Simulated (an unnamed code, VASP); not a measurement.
# Cu2Se: VASP beside the unnamed code, part 2 of 2

Wanted: the spread between two codes on one cell, functional and k mesh. Of the first pair: The cell is taken from a series of runs on this material, whose earlier steps may have relaxed, scaled, displaced or heated it; both programs get it as it stands.

VASP 6.6.1 and the unnamed code.

So far: Starting point; VASP: relaxation of cell and atoms, PBEsol, pair 1.

### Step 3. The unnamed code: relaxation of cell and atoms, PBEsol, pair 1

Level of this step: the unnamed code beside VASP: Kohn-Sham DFT, plane waves, PBEsol (unnamed code).

The unnamed code runs on its PAW soft_1 files.

The same cell, functional, mesh and smearing now go to the unnamed code, which takes its cutoff from its data sets.

input.yaml

```yaml
crystal:
  lattice:
    - [0.0, 2.8591522412, 2.8591522412]
    - [2.8591522412, 0.0, 2.8591522412]
    - [2.8591522412, 2.8591522412, 0.0]
  atoms:
    - { symbol: Cu, position: [0.75, 0.75, 0.75] }
    - { symbol: Cu, position: [0.25, 0.25, 0.25] }
    - { symbol: Se, position: [0.0, 0.0, 0.0] }
kpoints:
  mp_grid: { grid: [12, 12, 12] }
hamiltonian:
  xc: pbesol
  pseudopotentials: { kind: paw, paw: { folder: soft_1 }, xc_functional: pbe }
scf:
  occupations: { method: methfessel_paxton, width: 0.2 }
output:
  forces: true
  stress: true
  eigenvalues: true
relax:
  adjacent_minimum: "off"
  f_tol: 0.001
  max_steps: 60
  cell: { stress_tol: 0.01 }
```

Launch:

```bash
dft run input.yaml --threads 4 --pin off --max-ram 10240MiB --backend cpu --events-out ev --progress --plain --runs-dir out
```

Numbers of over 12 decimals in the logs are rounded to 6 here.

The program printed:

```text
Engine: dft, aarch64-unknown-linux-gnu
Pseudopotentials: kind: paw
Pseudopotential: Cu, paw, valence charge 19, recommended cutoff 420 eV (normal), soft_1/Cu.paw
Pseudopotential: Se, paw, valence charge 16, recommended cutoff 420 eV (normal), soft_1/Se.paw
Functional definition: PBEsol
  exchange = pbesol_x
  correlation = pbesol_c
Crystal: 3 atoms, lattice volume = 46.746 Å³
Basis set: ecut = 420 eV, 941 PW (Γ), exchange–correlation on 60×60×60 points (8 copies of the dense FFT grid, shifted against one another)
Bands: 33, of which v1, the nominal top of the filled ones, is band 27 counted from 1 (26 counted from 0)
Symmetry: 48 space group operations
Space group: Fm-3m (ITA 225), of the structure as read, at distance tolerance 3.6e-5 Å
k-points: 72 of 1728
Non-local potential: Cu, projectors of the file, l = 0: 3, l = 1: 2, l = 2: 3, l = 3: 1
Non-local potential: Se, projectors of the file, l = 0: 2, l = 1: 2, l = 2: 3, l = 3: 1
PAW form: soft (Blöchl's): semilocal exchange-correlation on the pseudo side does not see the compensation charge
PAW frozen core: Cu, regenerated for the run's functional, and the local potential with it (the file was generated under x = pbe(κ = 0.804, μ = 0.219515), c = pbe(β = 0.066725))
PAW frozen core: Se, regenerated for the run's functional, and the local potential with it (the file was generated under x = pbe(κ = 0.804, μ = 0.219515), c = pbe(β = 0.066725))
PAW one-centre angular grid: Cu, 590 points (default); XC on 64 Gauss nodes
PAW one-centre angular grid: Se, 590 points (default); XC on 64 Gauss nodes
Initial density: superposition of atomic densities (chi_scale 0.1, normalization cell, long waves kept (reshape's long-wave potential 0.00 eV rms))
Initial wavefunctions: pseudopotential atomic-orbital guess
Functional: x = pbesol(κ = 0.804, μ = 0.123457), c = pbesol(β = 0.046)
SCF iter   1: F=—  HF=-18601.944193 eV  |F-HF|=—  |Δ(HF+E_count)|=         —  Δρ=4.43e-2  dr2=9.05e-1  ethr=3.10e-3  ⟨swp⟩=4.1  Hψ=7987  notcnv=0
preconditioner: auto → Kerker (q_TF=auto, 2.795 Å⁻¹)  [metal: Δε(μ)=0.015 eV  Ē_g=9.757 eV  σ=0.200 eV  W_gap=0.06  n_scr=14 (ndim 8)  ℏωp=28.7 eV  f_vac=0.060  D(μ)=0.36/eV (n_scr^D=0)]
SCF iter   2: F=—  HF=-18601.790419 eV  |F-HF|=—  |Δ(HF+E_count)|=   1.54e-1  S|Δr|=    0.00e0  Δρ=2.38e-2  dr2=2.89e-1  ethr=1.68e-3  ⟨swp⟩=3.0  Hψ=4637  notcnv=0  defer=90
SCF iter   3: F=—  HF=-18601.819862 eV  |F-HF|=—  |Δ(HF+E_count)|=   2.94e-2  S|Δr|=    0.00e0  Δρ=4.70e-2  dr2=5.84e-1  ethr=5.35e-4  ⟨swp⟩=2.0  Hψ=4410  notcnv=0  defer=90
SCF iter   4: F=—  HF=-18601.671664 eV  |F-HF|=—  |Δ(HF+E_count)|=   1.48e-1  S|Δr|=    0.00e0  Δρ=5.55e-3  dr2=4.53e-3  ethr=5.35e-4  ⟨swp⟩=2.6  Hψ=5008  notcnv=0  defer=90
SCF iter   5: F=—  HF=-18601.672702 eV  |F-HF|=—  |Δ(HF+E_count)|=   1.04e-3  S|Δr|=    0.00e0  Δρ=1.64e-3  dr2=4.29e-4  ethr=8.39e-6  ⟨swp⟩=2.0  Hψ=4232  notcnv=0  defer=90
SCF iter   6: F=—  HF=-18601.675116 eV  |F-HF|=—  |Δ(HF+E_count)|=   2.41e-3  S|Δr|=    0.00e0  Δρ=1.35e-3  dr2=3.66e-4  ethr=7.94e-7  ⟨swp⟩=2.0  Hψ=4235  notcnv=0  defer=90
SCF iter   7: F=—  HF=-18601.675335 eV  |F-HF|=—  |Δ(HF+E_count)|=   2.19e-4  S|Δr|=    0.00e0  Δρ=1.13e-4  dr2=3.55e-6  ethr=6.78e-7  ⟨swp⟩=2.0  Hψ=3657  notcnv=0  defer=90
SCF iter   8: F=—  HF=-18601.675340 eV  |F-HF|=—  |Δ(HF+E_count)|=   4.22e-6  S|Δr|=    0.00e0  Δρ=5.81e-5  dr2=8.81e-7  ethr=6.58e-9  ⟨swp⟩=2.0  Hψ=4103  notcnv=0  defer=90
SCF iter   9: F=—  HF=-18601.675340 eV  |F-HF|=—  |Δ(HF+E_count)|=   6.27e-8  S|Δr|=    0.00e0  Δρ=1.66e-5  dr2=1.22e-7  ethr=1.63e-9  ⟨swp⟩=2.0  Hψ=2688  notcnv=0  defer=90
SCF iter  10: F=-18601.675340 eV  HF=-18601.675340 eV  |F-HF|=1.01e-9  |Δ(HF+E_count)|=   1.85e-8  S|Δr|=    0.00e0  Δρ=2.86e-6  dr2=4.71e-9  ethr=1.85e-10  ⟨swp⟩=8.7  Hψ=8859  notcnv=0
SCF 1 converged in 10 iterations: F = -18601.675340 eV  dr2 = 4.71e-9
  greatest PAW one-centre occupation: 1.000 electrons in one spin orbital (limit 2), on the Cu atom at site 1 (counted from 0), in its partial waves of l = 0
relax step   1: F+E_penalty+E_count = -18601.67533974 eV  Δ(F+E_penalty+E_count) = +0.000e0 eV  max|allowed force component| = 6.939e-18 eV/Å  Δτ_max = 0.0000 Å  P = +0.004 GPa  Ω = 46.746 Å³  (10 SCF iters, dr2 threshold 1.00e-7 eV, accepted)
Initial density: handed on by an earlier stage of this run
Initial wavefunctions: pseudopotential atomic-orbital guess (no wavefunctions were taken with the density)
iter 1 solved again at ethr=2.81e-8 eV; its pass at ethr=3.10e-3 eV (dr2=1.52e-5 eV) is discarded
SCF iter   1: F=—  HF=-18601.675340 eV  |F-HF|=—  |Δ(HF+E_count)|=         —  Δρ=2.92e-6  dr2=4.88e-9  ethr=2.81e-8  ⟨swp⟩=3.0  Hψ=15115  notcnv=0
preconditioner: auto → Kerker (q_TF=auto, 2.795 Å⁻¹)  [metal: Δε(μ)=0.093 eV  Ē_g=9.760 eV  σ=0.200 eV  W_gap=0.38  n_scr=14 (ndim 8)  ℏωp=28.7 eV  f_vac=0.071  D(μ)=0.24/eV (n_scr^D=0)]
SCF iter   2: F=—  HF=-18601.675340 eV  |F-HF|=—  |Δ(HF+E_count)|=   1.97e-7  S|Δr|=    0.00e0  Δρ=1.89e-6  dr2=2.69e-9  ethr=9.05e-12  ⟨swp⟩=2.1  Hψ=4358  notcnv=0
SCF iter   3: F=—  HF=-18601.675340 eV  |F-HF|=—  |Δ(HF+E_count)|=  9.75e-10  S|Δr|=    0.00e0  Δρ=2.40e-6  dr2=2.12e-9  ethr=4.97e-12  ⟨swp⟩=2.0  Hψ=3160  notcnv=0
SCF iter   4: F=—  HF=-18601.675340 eV  |F-HF|=—  |Δ(HF+E_count)|=  2.11e-10  S|Δr|=    0.00e0  Δρ=9.01e-7  dr2=4.36e-10  ethr=3.94e-12  ⟨swp⟩=2.0  Hψ=3254  notcnv=0
SCF iter   5: F=—  HF=-18601.675340 eV  |F-HF|=—  |Δ(HF+E_count)|=  1.46e-11  S|Δr|=    0.00e0  Δρ=2.98e-7  dr2=6.28e-11  ethr=1.00e-12  ⟨swp⟩=2.0  Hψ=3023  notcnv=0
SCF iter   6: F=—  HF=-18601.675340 eV  |F-HF|=—  |Δ(HF+E_count)|=  3.64e-12  S|Δr|=    0.00e0  Δρ=1.14e-7  dr2=3.24e-12  ethr=1.00e-12  ⟨swp⟩=1.0  Hψ=2376  notcnv=0
SCF iter   7: F=-18601.675340 eV  HF=-18601.675340 eV  |F-HF|=7.28e-12  |Δ(HF+E_count)|=  3.64e-12  S|Δr|=    0.00e0  Δρ=5.38e-8  dr2=7.72e-13  ethr=1.00e-12  ⟨swp⟩=4.5  Hψ=8636  notcnv=0
SCF 2 converged in 7 iterations: F = -18601.675340 eV  dr2 = 7.72e-13
relax step   2: F+E_penalty+E_count = -18601.67533974 eV  Δ(F+E_penalty+E_count) = -8.513e-10 eV  max|allowed force component| = 1.311e-17 eV/Å  Δτ_max = 0.0000 Å  P = +0.003 GPa  Ω = 46.746 Å³  stress off target by 3.47e-3 GPa  SCF on the basis re-selected at this cell (its energy is not comparable with the rows above)  (7 SCF iters)
basis re-selected at this cell: Δ(F+E_penalty+E_count) = -8.513e-10 eV, ΔP = -0.000 GPa vs the last step (what re-selecting the basis moved, of the pressure what is left beyond the Pulay correction that the steps carried, after the strain that the cell walked since its last selection, with what the two solves' SCF thresholds leave and, on support functions, any second-order correction that the steps lacked; it is no  [...]
SCF converged after 7 iterations
Stability not checked: this state was not tested for a lower state beside it, because cold or Methfessel-Paxton smearing, or corrected tetrahedra, fill the levels in a way that the test cannot read (fill_not_monotonic; see scf.lower_state_search)
Free energy (F): -18601.675340 eV
Harris-Foulkes:  -18601.675340 eV  (|F-HF|=7.28e-12)
Internal energy: -18601.675267 eV  (E = F + TS)
E sigma→0 (E₀):  -18601.675322 eV
Entropy (-TS):   -0.000072 eV (-0.024 meV/atom)
Fermi energy:    13.348883 eV
Step filling:    the computed levels leave a gap of 0.0000 eV = 0.0 smearing widths at the electron count; against every level under it full and every level over it empty, smearing changes F+E_penalty+E_count by +0.158 meV and its σ→0 estimate by +0.176 meV
--- Per-component energies (eV) ---
  E_band       = -1179.769429
  E_kinetic    = 634.243519
  E_local      = -12586.501096  (includes V_loc(G=0)·N_el)
  E_nonlocal   = 1449.924624
  E_hartree    = 5639.826838
  E_xc         = -220.199963
  E_vxc        = -266.186514  (∫ρ·V_xc dr)
  E_paw        = -5656.235823  (= ΣΔE_a)
  E_vpaw       = -1690.904797  (= ΣTr[D̂ρ^β])
  E_aug_tail   = 0.001138  (compensation charges beyond the density's cutoff)
  E_ewald      = -7864.155362
  E_core_change = 1.420857  (= ΣΔE_core)
  E_smearing   = -0.000072  (= −TS)
  E_closure    = -0.000000  (closes the sum)
  Σ components = -18601.675340   (vs F -18601.675340, Δ=0.00e0)
--- Forces (eV/Å), atoms counted from 1 ---
  atom   1  Cu     0.00000000     0.00000000     0.00000000
  atom   2  Cu     0.00000000     0.00000000    -0.00000000
  atom   3  Se    -0.00000000     0.00000000     0.00000000
  max |Σ_I F_I| component: 1.13e-17 eV/Å
--- Stress (GPa, compression-positive) ---
        0.003466       0.000000       0.000000
        0.000000       0.003466       0.000000
        0.000000      -0.000000       0.003466
  P = ⅓ Tr σ = 0.0035 GPa (0.035 kbar)
--- Band table (eV; the first three rows and the last of 72) ---
  k-point 0: bands = [... 23 lower, 11.1704, 12.1565, 13.3780, 13.3780, 13.3780, 16.3016, 16.3016, 16.3016, ... 2 higher]
  k-point 1: bands = [... 23 lower, 11.1257, 12.0557, 13.2851, 13.2851, 13.4155, 16.2733, 16.4984, 16.4984, ... 2 higher]
  k-point 2: bands = [... 23 lower, 11.0020, 11.7412, 13.0900, 13.0900, 13.4707, 16.5061, 16.9465, 16.9465, ... 2 higher]
  k-point 71: bands = [... 23 lower, 10.6082, 10.6510, 11.3749, 11.3749, 17.3268, 17.5409, 17.5409, 17.6310, ... 2 higher]
--- Relaxed structure (1 steps of the walk, 1 accepted, 1 SCFs on fresh bases) ---
  F+E_penalty+E_count = -18601.67533974 eV   max|allowed force component| = 1.311e-17 eV/Å   (the final SCF, on the basis selected at the relaxed cell)
  cell:  # Å, volume = 46.7457 Å³
    - [0.0, 2.8591522412, 2.8591522412]
    - [2.8591522412, 0.0, 2.8591522412]
    - [2.8591522412, 2.8591522412, 0.0]
  atoms:
    - { symbol: Cu, position: [0.75, 0.75, 0.75] }
    - { symbol: Cu, position: [0.25, 0.25, 0.25] }
    - { symbol: Se, position: [0.0, 0.0, 0.0] }
```

Wall time 4.2 s (4 threads of Arm Neoverse V1, shared host); peak memory 0.43 GiB.

### Step 4. Differences

Known differences besides the potentials themselves: the data sets hold 54 valence electrons in the unnamed code (on its PAW soft_1 files) and 28 in VASP; the cutoff is 420 eV in the unnamed code and 600 eV in VASP; the unnamed code makes its cores anew for this functional, VASP keeps those of its PBE data sets; the unnamed code adds a Pulay correction to the stress that steers its cell, VASP none. Total energies have different zeros and are not compared.

Compared:

```tsv
quantity	unnamed code	VASP	difference
volume (Å³)	46.75	46.96	-0.45 %
edge a after relaxation, in the typed setting (Å)	4.043	4.050	-0.15 %
```

### Step 5. VASP: relaxation of cell and atoms, PBEsol, pair 2

The relaxed volume is the usual yardstick between codes: in a stiff, nearly cubic crystal its relative difference is about their pressure difference at one cell divided by the bulk modulus. Its start cell is another than that of the pair before, and may be another structure of the material.

INCAR

```
SYSTEM = Cu2Se
PREC = Accurate
ENCUT = 600
EDIFF = 1E-07
NELM = 120
ISMEAR = 0
SIGMA = 0.1
LREAL = .FALSE.
ALGO = Normal
GGA = PS
NBANDS = 20
LASPH = .TRUE.
LORBIT = 11
LWAVE = .FALSE.
LCHARG = .FALSE.
ISIF = 3
IBRION = 2
NSW = 80
EDIFFG = -0.005
GGA_COMPAT = .FALSE.
NELMIN = 4
KPAR = 2
```

POSCAR

```
Cu2Se
1.0
    0.0000000000      2.8634031147      2.8634031147
    2.8634031147      0.0000000000      2.8634031147
    2.8634031147      2.8634031147      0.0000000000
Cu Se
2 1
Direct
    0.7500000000      0.7500000000      0.7500000000
    0.2500000000      0.2500000000      0.2500000000
    0.0000000000      0.0000000000      0.0000000000
```

KPOINTS

```
Automatic mesh
0
Gamma
12 12 12
0 0 0
```

PAW data sets: Cu and Se (PBE family, release 64).

Launch:

```bash
mpirun -np 2 vasp_std
```

The program printed:

```text
[banner, memory and clock lines left out]
running    2 mpi-ranks, on    1 nodes
[...]
[... a notice as in an earlier step ...]

 LDA part: xc-table for (Slater+PW92), standard interpolation
 POSCAR, INCAR and KPOINTS ok, starting setup
[...]
entering main loop
       N       E                     dE             d eps       ncg     rms          rms(c)
DAV:   1     0.192767978339E+03    0.19277E+03   -0.14329E+04  2896   0.224E+03
DAV:   2    -0.607648255514E-01   -0.19283E+03   -0.18538E+03  2892   0.350E+02
DAV:   3    -0.133694387433E+02   -0.13309E+02   -0.12770E+02  3568   0.112E+02
DAV:   4    -0.137560189305E+02   -0.38658E+00   -0.38488E+00  3760   0.182E+01
[...]
DAV:  13    -0.124213008325E+02    0.18549E-05   -0.86307E-06  4860   0.548E-02    0.290E-03
DAV:  14    -0.124213008302E+02    0.23256E-08   -0.20587E-06  4504   0.271E-02    0.364E-03
DAV:  15    -0.124213008857E+02   -0.55471E-07   -0.16315E-07  2196   0.101E-02
   1 F= -.12421301E+02 E0= -.12420813E+02  d E =-.124213E+02
[...]
DAV:   6    -0.124212931700E+02    0.28504E-06   -0.60783E-07  4136   0.107E-02    0.760E-04
DAV:   7    -0.124212931396E+02    0.30414E-07   -0.17246E-08  1752   0.133E-03
   2 F= -.12421293E+02 E0= -.12420809E+02  d E =0.774610E-05
 trial-energy change:    0.000008  1 .order    0.000004   -0.000014    0.000021
 step:   0.2629(harm=  0.3991)  dis= 0.00000  next Energy=   -12.421303 (dE=-0.179E-05)
[...]
N       E                     dE             d eps       ncg     rms          rms(c)
DAV:   1    -0.124214934498E+02   -0.20028E-03   -0.28518E-03  3228   0.118E+00    0.114E-01
DAV:   2    -0.124213865328E+02    0.10692E-03   -0.18465E-03  3196   0.109E+00    0.519E-02
DAV:   3    -0.124213064884E+02    0.80044E-04   -0.37543E-04  3200   0.519E-01    0.181E-02
DAV:   4    -0.124213013142E+02    0.51742E-05   -0.11394E-05  4080   0.326E-02    0.632E-03
DAV:   5    -0.124213008731E+02    0.44111E-06   -0.13299E-06  4652   0.287E-02    0.198E-03
DAV:   6    -0.124213007390E+02    0.13402E-06   -0.30707E-07  2976   0.781E-03    0.507E-04
DAV:   7    -0.124213007476E+02   -0.85483E-08   -0.33878E-08  1640   0.153E-03
   3 F= -.12421301E+02 E0= -.12420814E+02  d E =0.138065E-06
[...]
reached required accuracy - stopping structural energy minimisation
```

From OUTCAR (step 5):

```text
  Total        0.0019509      0.0019509      0.0019509      0.0000000      0.0000000     -0.0000000
  in kB        0.0665844      0.0665844      0.0665844      0.0000000      0.0000000     -0.0000000
  external PRESSURE =       0.0665844 kB  Pullay stress =       0.0000000 kB

 POSITION                                       TOTAL-FORCE (eV/Angst)
 -----------------------------------------------------------------------------------
      4.29479      4.29479      4.29479         0.000000      0.000000      0.000000
      1.43160      1.43160      1.43160        -0.000000     -0.000000     -0.000000
      0.00000      0.00000      0.00000         0.000000      0.000000      0.000000
 -----------------------------------------------------------------------------------
    total drift:                               -0.000000     -0.000000      0.000000

  FREE ENERGIE OF THE ION-ELECTRON SYSTEM (eV)
  ---------------------------------------------------
  free  energy   TOTEN  =       -12.4213007476 eV

  energy  without entropy=      -12.4203269981  energy(sigma->0) =      -12.42081387

[... 2 parts as in an earlier step ...]

[... 2 further parts left out ...]
[key lines of the parts left out:]
E-fermi :   6.6546
```

### Step 6. The unnamed code: relaxation of cell and atoms, PBEsol, pair 2

Its own start cell and the same functional, mesh and smearing now go to the unnamed code, which takes its cutoff from its data sets.

The two relaxations start from unlike cells of this crystal, so only their ends are compared.

input.yaml, the sections that differ from step 3:

```yaml
crystal:
  lattice:
    - [0.0, 2.901009, 2.901009]
    - [2.901009, 0.0, 2.901009]
    - [2.901009, 2.901009, 0.0]
  atoms:
    - { symbol: Cu, position: [0.75, 0.75, 0.75] }
    - { symbol: Cu, position: [0.25, 0.25, 0.25] }
    - { symbol: Se, position: [0.0, 0.0, 0.0] }
scf:
  occupations: { method: gaussian, width: 0.1 }
relax:
  adjacent_minimum: "off"
  f_tol: 0.005
  max_steps: 80
  cell: { stress_tol: 0.05 }
# kpoints, hamiltonian, output: as in step 3
```

Launch:

```bash
dft run input.yaml --threads 4 --pin off --max-ram 10240MiB --backend cpu --events-out ev --progress --plain --runs-dir out
```

The program printed:

```text
[...]
Crystal: 3 atoms, lattice volume = 48.829 Å³
Basis set: ecut = 420 eV, 941 PW (Γ), exchange–correlation on 60×60×60 points (8 copies of the dense FFT grid, shifted against one another)
Bands: 33, of which v1, the nominal top of the filled ones, is band 27 counted from 1 (26 counted from 0)
Symmetry: 48 space group operations
[...]
k-points: 72 of 1728
[...]
--- Relaxed structure (4 steps of the walk, 4 accepted, 1 SCFs on fresh bases) ---
[...]
cell:  # Å, volume = 46.7457 Å³
    - [0, 2.859152, 2.859152]
    - [2.859152, 0, 2.859152]
    - [2.859152, 2.859152, 0]
  atoms:
    - { symbol: Cu, position: [0.750000, 0.750000, 0.750000] }
    - { symbol: Cu, position: [0.250000, 0.250000, 0.250000] }
    - { symbol: Se, position: [0, 0, 0] }
[key lines of the parts left out:]
SCF converged after 9 iterations
Free energy (F): -18601.675924 eV
Fermi energy:    13.359984 eV
P = ⅓ Tr σ = 0.0047 GPa (0.047 kbar)
```

Run time: 9.5 s. Hardware: 4 threads of Arm Neoverse V1, shared host; peak memory 0.43 GiB.

### Step 7. Comparison

What differs besides the data sets and the points named for the pairs above, as far as they apply: the data sets hold 54 valence electrons in the unnamed code (on its PAW soft_1 files) and 28 in VASP. Total energies have different zeros and are not compared.

Both answers:

```tsv
quantity	unnamed code	VASP	difference
volume (Å³)	46.75	46.94	-0.42 %
edge a after relaxation, in the typed setting (Å)	4.043	4.049	-0.14 %
```

### Step 8. Results

| Quantity | Value |
| --- | --- |
| difference in volume (relaxation of cell and atoms, PBEsol, pair 1) | -0.45 % |
| difference in volume (relaxation of cell and atoms, PBEsol, pair 2) | -0.42 % |

**Reading.** The difference in volume is -0.45 % (relaxation of cell and atoms, PBEsol, pair 1), within the 1.2 % picked in this series as the mark of a large difference, as far as the stopping tolerances let one tell. The data sets hold unlike numbers of valence electrons (54 in the unnamed code and 28 in VASP), so part of the differences may come from the potentials. How closely two codes agree says nothing of how well the functional describes the real material.

[Lines on the potential files, build, host, timing and source positions are cut from VASP's logs without a mark.]

[Logs are printed without paths, hosts, clocks, repeated set-up lines and the standing remarks that a program may print on its own settings, such as how far it seeks lower states.]

[Hosts, paths, dates, database ids (printed as entryN), source tags and the programs' standing remarks are cut or masked in the printed files.]

[VASP runs that did not converge can be left out without a line of their own.]
